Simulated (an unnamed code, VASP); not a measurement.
## Cross-check of ZrS2 between VASP and the unnamed code

Wanted: the spread between two codes on one cell, functional and k mesh. The structure shown comes from an earlier run, which isn't shown and may have moved the atoms alone.

Main program and level: unnamed code; plane waves, with VASP 6.6.1 beside it; LDA.

### Step 1. Set-up

It takes space group P-3m1 (No. 164, trigonal). The conventional cell has a = 3.595 Å, b = 3.595 Å, c = 5.653 Å, α = 90.00°, β = 90.00°, γ = 120.00°. Zr has 6 S at 2.53 Å nearest. S has 3 Zr at 2.53 Å nearest. Farther neighbours and most contacts between anions are not listed.

Coordinates:

```cif
data_structure
_symmetry_space_group_name_H-M 'P-3m1'
_symmetry_Int_Tables_number 164
_cell_length_a 3.5955
_cell_length_b 3.5955
_cell_length_c 5.6530
_cell_angle_alpha 90.000
_cell_angle_beta 90.000
_cell_angle_gamma 120.000
_cell_volume 63.29
loop_
_atom_site_label
_atom_site_type_symbol
_atom_site_symmetry_multiplicity
_atom_site_Wyckoff_symbol
_atom_site_fract_x
_atom_site_fract_y
_atom_site_fract_z
_atom_site_occupancy
Zr1 Zr 1 a 0.00000 0.00000 0.00000 1
S1 S 2 d 0.66667 0.33333 0.74308 1
```

### Step 2. The unnamed code: elastic constants, LDA

Unnamed-code runs on norm-conserving files, of PseudoDojo where its log says so.

Elastic constants are differences of stresses under small strains, so they test the stress and the mesh.

input.yaml reads:

```yaml
crystal:
  lattice:
    - [3.5954566114, 0.0, 0.0]
    - [-1.7977283055, 3.1137567638, 0.0]
    - [0.0, 0.0, 5.6530312233]
  atoms:
    - { symbol: Zr, position: [0.0, 0.0, 0.0] }
    - { symbol: S, position: [0.6666666667, 0.3333333333, 0.7430756991] }
    - { symbol: S, position: [0.3333333333, 0.6666666667, 0.2569243009] }
kpoints:
  mp_grid: { grid: [12, 12, 6] }
hamiltonian:
  xc: lda
  pseudopotentials: { kind: nc, accuracy: standard }
scf:
  occupations: { method: fixed }
output:
  forces: true
  stress: true
  eigenvalues: true
basis:
  ecutwfc: 789.13
elastic:
  mode: relaxed_ion
```

The run is started by

```sh
$ dft run input.yaml --threads 8 --pin off --max-ram 16384MiB --backend cpu --events-out ev --progress --plain --runs-dir out
```

The log of the run:

```text
Warning: basis.ecutwfc = 789.13 eV is below the records' recommended 952.398519 eV, and the density's cutoff is lower with it unless basis.ecutrho_ratio is high enough to keep the records' density cutoff: compare with a run at a higher cutoff
Engine: dft, x86_64-unknown-linux-gnu
Pseudopotentials: kind: nc
Pseudopotential: Zr, nc, valence charge 12, recommended cutoff 952.398519 eV (normal), Zr.nc.paw (PseudoDojo's, or run here from an input of PseudoDojo's; its table is named by hamiltonian.pseudopotentials.accuracy)
Pseudopotential: S, nc, valence charge 6, recommended cutoff 734.707429 eV (normal), S.nc.paw (PseudoDojo's, or run here from an input of PseudoDojo's; its table is named by hamiltonian.pseudopotentials.accuracy)
Functional definition: SPW92
  exchange = slater_x
  correlation = pw_c
Crystal: 3 atoms, lattice volume = 63.288 Å³
Basis set: ecut = 789.13 eV, 3223 PW (Γ)
Bands: 16, of which v1, the nominal top of the filled ones, is band 12 counted from 1 (11 counted from 0)
Symmetry: 12 space group operations
Space group: P-3m1 (ITA 164), of the structure as read, at distance tolerance 4.0e-5 Å
k-points: 100 of 864
Non-local potential: Zr, projectors of the file, l = 0: 2, l = 1: 2, l = 2: 2
Non-local potential: S, projectors of the file, l = 0: 2, l = 1: 2, l = 2: 2
Initial density: superposition of atomic densities (chi_scale 0.1, normalization cell, long waves kept (reshape's long-wave potential 0.04 eV rms))
Initial wavefunctions: pseudopotential atomic-orbital guess
Functional: x = slater, c = lda
SCF iter   1: F=—  HF=-1987.189427 eV  |F-HF|=—  |Δ(HF+E_count)|=         —  Δρ=5.50e-2  dr2=6.71e0  ethr=3.10e-3  ⟨swp⟩=5.3  Hψ=7848  notcnv=0  defer=187
preconditioner: auto → Resta (q_TF=auto, 2.321 Å⁻¹)  ε∞=7.2  [insulator: Δε(μ)=0.111 eV  Ē_g=7.502 eV  n_scr=22 (ndim 8)  ℏωp=18.7 eV  f_vac=0.000  ε∞_Penn≈7.2]
SCF iter   2: F=—  HF=-1985.962105 eV  |F-HF|=—  |Δ(HF+E_count)|=    1.23e0  Δρ=2.24e-2  dr2=7.29e-1  ethr=3.10e-3  ⟨swp⟩=3.3  Hψ=3573  notcnv=0  defer=170
SCF iter   3: F=—  HF=-1985.770881 eV  |F-HF|=—  |Δ(HF+E_count)|=   1.91e-1  Δρ=9.09e-3  dr2=1.16e-1  ethr=3.04e-3  ⟨swp⟩=2.0  Hψ=2307  notcnv=0  defer=177
SCF iter   4: F=—  HF=-1985.742242 eV  |F-HF|=—  |Δ(HF+E_count)|=   2.86e-2  Δρ=2.72e-3  dr2=6.10e-3  ethr=4.83e-4  ⟨swp⟩=2.0  Hψ=2392  notcnv=0  defer=196
SCF iter   5: F=—  HF=-1985.741640 eV  |F-HF|=—  |Δ(HF+E_count)|=   6.03e-4  Δρ=5.36e-4  dr2=1.97e-4  ethr=2.54e-5  ⟨swp⟩=2.4  Hψ=2447  notcnv=0  defer=196
SCF iter   6: F=—  HF=-1985.741721 eV  |F-HF|=—  |Δ(HF+E_count)|=   8.16e-5  Δρ=1.13e-4  dr2=6.62e-6  ethr=8.22e-7  ⟨swp⟩=2.5  Hψ=2733  notcnv=0  defer=193
SCF iter   7: F=—  HF=-1985.741724 eV  |F-HF|=—  |Δ(HF+E_count)|=   3.14e-6  Δρ=2.31e-5  dr2=4.12e-7  ethr=2.76e-8  ⟨swp⟩=2.5  Hψ=2647  notcnv=0  defer=120
SCF iter   8: F=—  HF=-1985.741728 eV  |F-HF|=—  |Δ(HF+E_count)|=   4.02e-6  Δρ=4.60e-6  dr2=1.15e-8  ethr=1.72e-9  ⟨swp⟩=2.3  Hψ=2073  notcnv=0  defer=80
SCF iter   9: F=—  HF=-1985.741728 eV  |F-HF|=—  |Δ(HF+E_count)|=   3.26e-9  Δρ=1.10e-6  dr2=7.21e-10  ethr=4.81e-11  ⟨swp⟩=2.4  Hψ=2503  notcnv=0  defer=80
SCF iter  10: F=—  HF=-1985.741728 eV  |F-HF|=—  |Δ(HF+E_count)|=  9.14e-11  Δρ=1.36e-7  dr2=8.46e-12  ethr=3.01e-12  ⟨swp⟩=2.3  Hψ=2680  notcnv=0  defer=80
SCF iter  11: F=—  HF=-1985.741728 eV  |F-HF|=—  |Δ(HF+E_count)|=  2.27e-13  Δρ=1.66e-8  dr2=2.56e-13  ethr=3.53e-14 (applied; sched 1.00e-12)  ⟨swp⟩=2.1  Hψ=2838  notcnv=0  defer=80
SCF iter  12: F=-1985.741728 eV  HF=-1985.741728 eV  |F-HF|=2.27e-13  |Δ(HF+E_count)|=  6.82e-13  Δρ=4.56e-9  dr2=2.10e-14  ethr=1.00e-12  ⟨swp⟩=10.1  Hψ=10024  notcnv=0
SCF 1 converged in 12 iterations: F = -1985.741728 eV  dr2 = 2.10e-14
Crystal: 3 atoms, lattice volume = 63.035 Å³
Basis set: ecut = 789.13 eV, 3203 PW (Γ)
Symmetry: 4 space group operations
k-points: 242 of 864
Initial density: handed on by an earlier stage of this run
Initial wavefunctions: pseudopotential atomic-orbital guess (no wavefunctions were taken with the density)
iter 1 solved again at ethr=3.10e-5 eV; its pass at ethr=3.10e-3 eV (dr2=7.43e-3 eV) is discarded
SCF iter   1: F=—  HF=-1985.744818 eV  |F-HF|=—  |Δ(HF+E_count)|=         —  Δρ=3.95e-3  dr2=7.95e-3  ethr=3.10e-5  ⟨swp⟩=3.3  Hψ=29022  notcnv=0  defer=484
preconditioner: auto → Resta (q_TF=auto, 2.323 Å⁻¹)  ε∞=6.5  [insulator: Δε(μ)=0.432 eV  Ē_g=7.976 eV  n_scr=22 (ndim 8)  ℏωp=18.7 eV  f_vac=0.004  ε∞_Penn≈6.5]
SCF iter   2: F=—  HF=-1985.741959 eV  |F-HF|=—  |Δ(HF+E_count)|=   2.86e-3  Δρ=1.85e-3  dr2=1.82e-3  ethr=3.10e-5  ⟨swp⟩=3.0  Hψ=7257  notcnv=0  defer=484
SCF iter   3: F=—  HF=-1985.741102 eV  |F-HF|=—  |Δ(HF+E_count)|=   8.57e-4  Δρ=2.07e-4  dr2=3.06e-5  ethr=7.58e-6  ⟨swp⟩=2.3  Hψ=7348  notcnv=0  defer=484
SCF iter   4: F=—  HF=-1985.741096 eV  |F-HF|=—  |Δ(HF+E_count)|=   5.70e-6  Δρ=8.55e-5  dr2=5.26e-6  ethr=1.27e-7  ⟨swp⟩=3.0  Hψ=6890  notcnv=0  defer=442
[...]
SCF iter   9: F=—  HF=-1985.741450 eV  |F-HF|=—  |Δ(HF+E_count)|=  9.09e-13  Δρ=2.39e-8  dr2=2.68e-13  ethr=4.65e-14 (applied; sched 1.00e-12)  ⟨swp⟩=2.5  Hψ=6707  notcnv=0  defer=204
SCF iter  10: F=-1985.741450 eV  HF=-1985.741450 eV  |F-HF|=2.27e-13  |Δ(HF+E_count)|=  4.55e-13  Δρ=3.40e-9  dr2=5.98e-15  ethr=1.00e-12  ⟨swp⟩=5.1  Hψ=16049  notcnv=0
SCF 50 converged in 10 iterations: F = -1985.741450 eV  dr2 = 5.98e-15
relax step   1: F+E_penalty+E_count = -1985.74145033 eV  Δ(F+E_penalty+E_count) = +0.000e0 eV  max|allowed force component| = 4.268e-2 eV/Å  Δτ_max = 0.0000 Å  (10 SCF iters, accepted)
[...]
relax step   2: F+E_penalty+E_count = -1985.74168919 eV  Δ(F+E_penalty+E_count) = -2.389e-4 eV  max|allowed force component| = 3.967e-4 eV/Å  Δτ_max = 0.0056 Å  (9 SCF iters, accepted)
[...]
relax step   3: F+E_penalty+E_count = -1985.74168921 eV  Δ(F+E_penalty+E_count) = -2.078e-8 eV  max|allowed force component| = 1.160e-5 eV/Å  Δτ_max = 0.0000 Å  (6 SCF iters, accepted)
iter 1 solved again at ethr=1.00e-12 eV; its pass at ethr=3.10e-3 eV (dr2=3.61e-13 eV) is discarded
SCF iter   1: F=—  HF=-1985.741689 eV  |F-HF|=—  |Δ(HF+E_count)|=         —  Δρ=1.08e-8  dr2=5.55e-14  ethr=1.00e-12  ⟨swp⟩=2.6  Hψ=19820  notcnv=0  defer=59
SCF iter   2: F=-1985.741689 eV  HF=-1985.741689 eV  |F-HF|=2.27e-13  |Δ(HF+E_count)|=  2.27e-13  Δρ=5.88e-9  dr2=1.98e-14  ethr=1.00e-12  ⟨swp⟩=5.5  Hψ=16538  notcnv=0
SCF 53 converged in 2 iterations: F = -1985.741689 eV  dr2 = 1.98e-14
SCF converged after 12 iterations
Free energy (F): -1985.741728 eV
Harris-Foulkes:  -1985.741728 eV  (|F-HF|=2.27e-13)
Internal energy: -1985.741728 eV  (E = F + TS)
E sigma→0 (E₀):  -1985.741728 eV
Fermi energy:    8.122398 eV
--- Per-component energies (eV) ---
  E_band       = -145.411488
  E_kinetic    = 601.141147
  E_local      = -1393.000233  (includes V_loc(G=0)·N_el)
  E_nonlocal   = 227.636278
  E_hartree    = 405.541134
  E_xc         = -444.827874
  E_vxc        = -392.270947  (∫ρ·V_xc dr)
  E_ewald      = -1382.232179
  E_smearing   = -0.000000  (= −TS)
  E_closure    = 0.000000  (closes the sum)
  Σ components = -1985.741728   (vs F -1985.741728, Δ=0.00e0)
--- Forces (eV/Å), atoms counted from 1 ---
  atom   1  Zr    -0.00000000     0.00000000     0.00000000
  atom   2  S      0.00000000    -0.00000000    -0.00001943
  atom   3  S      0.00000000     0.00000000     0.00001943
  max |Σ_I F_I| component: 3.70e-17 eV/Å
--- Stress (GPa, compression-positive) ---
       -0.002170      -0.000000      -0.000000
       -0.000000      -0.002170      -0.000000
       -0.000000      -0.000000      -0.002272
  P = ⅓ Tr σ = -0.0022 GPa (-0.022 kbar)
--- Band table (eV; the first three rows and the last of 100) ---
  k-point 0: bands = [... 8 lower, 5.0275, 7.8845, 7.8845, 8.1224, 9.4151, 9.4151, 10.0985, 12.7586]
  k-point 1: bands = [... 8 lower, 5.0435, 7.5535, 7.8246, 7.8246, 9.4002, 9.4002, 10.3124, 12.9017]
  k-point 2: bands = [... 8 lower, 5.0767, 6.4848, 7.7087, 7.7087, 9.3694, 9.3694, 10.5165, 13.2086]
  k-point 99: bands = [... 8 lower, 4.7578, 5.6035, 6.0387, 6.0387, 10.2752, 10.6889, 10.6889, 13.8062]
--- Elastic constants: 3 strain directions × 4 members + reference (group order 12) ---
  dense FFT box of the reference and of every strained cell: 36×36×54
  strains applied: 11, 33, 23; error gains: componentwise 1.00 (the most a stress slope's error grows in a printed constant), spectral 1.41 (1 for all six strains in a standard setting)
  C = ∂σ_k/∂η_j (tension-positive GPa; Voigt order 11 22 33 23 13 12):
       142.137     27.735      8.132     -2.583     -0.000     -0.000
        27.735    142.137      8.132      2.583      0.000     -0.000
         8.121      8.121     47.176      0.000      0.000     -0.000
        -2.583      2.583      0.000     12.302      0.000      0.000
        -0.000      0.000     -0.000     -0.000     12.302     -2.583
         0.000     -0.000      0.000      0.000     -2.583     57.201
  reference stress σ⁰ (GPa):      0.002      0.002      0.002      0.000      0.000      0.000
  C* (energy form; C + prestress term) asymmetry max|C*_kj − C*_jk| = 1.059e-2 GPa — a small one proves nothing (zero by symmetry where the batch's group is 432, −43m or m−3m); a large one is finite-difference/SCF noise where every solve meets its electron count
  moduli (Voigt/Reuss/Hill, GPa): K = 46.60/34.01/40.31   G = 35.53/21.29/28.41   E = 69.01   ν = 0.215
  mechanically stable: yes (min eigenvalue of sym C = 12.15 GPa)
  strain η (Voigt 11):  stress-route row diagonal C_11 = 142.14 GPa, energy-path curvature d²(F+E_count+ΔE)/dδ²/Ω₀ = 142.15 GPa
    cells at ±δ against ±2δ: C11 142.14 and 142.16 GPa, apart by 0.01 % of the column's largest entry
         δ    σ_11 (GPa)             F (eV)   n_scf  n_hpsi   n_pw
    -4.000e-3      -0.5727       -1985.7412778       2   40863   3206   relax 5 steps, max|allowed force component| 4.23e-7 eV/Å
    -2.000e-3      -0.2836       -1985.7416099       2   40793   3211   relax 3 steps, max|allowed force component| 6.86e-8 eV/Å
     2.000e-3       0.2850       -1985.7416126       2   40821   3224   relax 3 steps, max|allowed force component| 6.80e-7 eV/Å
     4.000e-3       0.5646       -1985.7412741       2   40775   3224   relax 3 steps, max|allowed force component| 1.63e-5 eV/Å
  strain η (Voigt 33):  stress-route row diagonal C_33 = 47.18 GPa, energy-path curvature d²(F+E_count+ΔE)/dδ²/Ω₀ = 47.13 GPa
    cells at ±δ against ±2δ: C33 47.19 and 47.23 GPa, apart by 0.09 % of the column's largest entry
         δ    σ_33 (GPa)             F (eV)   n_scf  n_hpsi   n_pw
    -4.000e-3      -0.1938       -1985.7415783       2   16841   3198   relax 4 steps, max|allowed force component| 2.64e-7 eV/Å
    -2.000e-3      -0.0938       -1985.7416865       2   16866   3211   relax 2 steps, max|allowed force component| 4.56e-5 eV/Å
     2.000e-3       0.0949       -1985.7416892       2   16841   3223   relax 3 steps, max|allowed force component| 2.27e-7 eV/Å
     4.000e-3       0.1840       -1985.7415681       2   16858   3225   relax 3 steps, max|allowed force component| 5.76e-7 eV/Å
  strain η (Voigt 23):  stress-route row diagonal C_44 = 12.30 GPa, energy-path curvature d²(F+E_count+ΔE)/dδ²/Ω₀ = 12.26 GPa
    cells at ±δ against ±2δ: C34 0.00 and 0.00 GPa, apart by 0.02 % of the column's largest entry
         δ    σ_23 (GPa)             F (eV)   n_scf  n_hpsi   n_pw
    -4.000e-3      -0.0497       -1985.7416885       2   40789   3217   relax 5 steps, max|allowed force component| 4.27e-7 eV/Å
    -2.000e-3      -0.0247       -1985.7417128       2   40790   3217   relax 3 steps, max|allowed force component| 1.51e-6 eV/Å
     2.000e-3       0.0245       -1985.7417129       2   40873   3217   relax 3 steps, max|allowed force component| 5.57e-7 eV/Å
     4.000e-3       0.0487       -1985.7416892       2   40896   3217   relax 3 steps, max|allowed force component| 1.16e-5 eV/Å
```

Run time: 2.7 min. Hardware: 8 threads of Intel Xeon Platinum 8488C (Sapphire Rapids), shared host; peak memory 0.9 GiB.

[end of part 1 of 2]

[Lines on the potential files, build, host, timing and source positions are cut from VASP's logs without a mark.]

[Logs are printed without paths, hosts, clocks, repeated set-up lines and the standing remarks that a program may print on its own settings, such as how far it seeks lower states.]

[Hosts, paths, dates, database ids (printed as entryN), source tags and the programs' standing remarks are cut or masked in the printed files.]

[VASP runs that did not converge can be left out without a line of their own.]
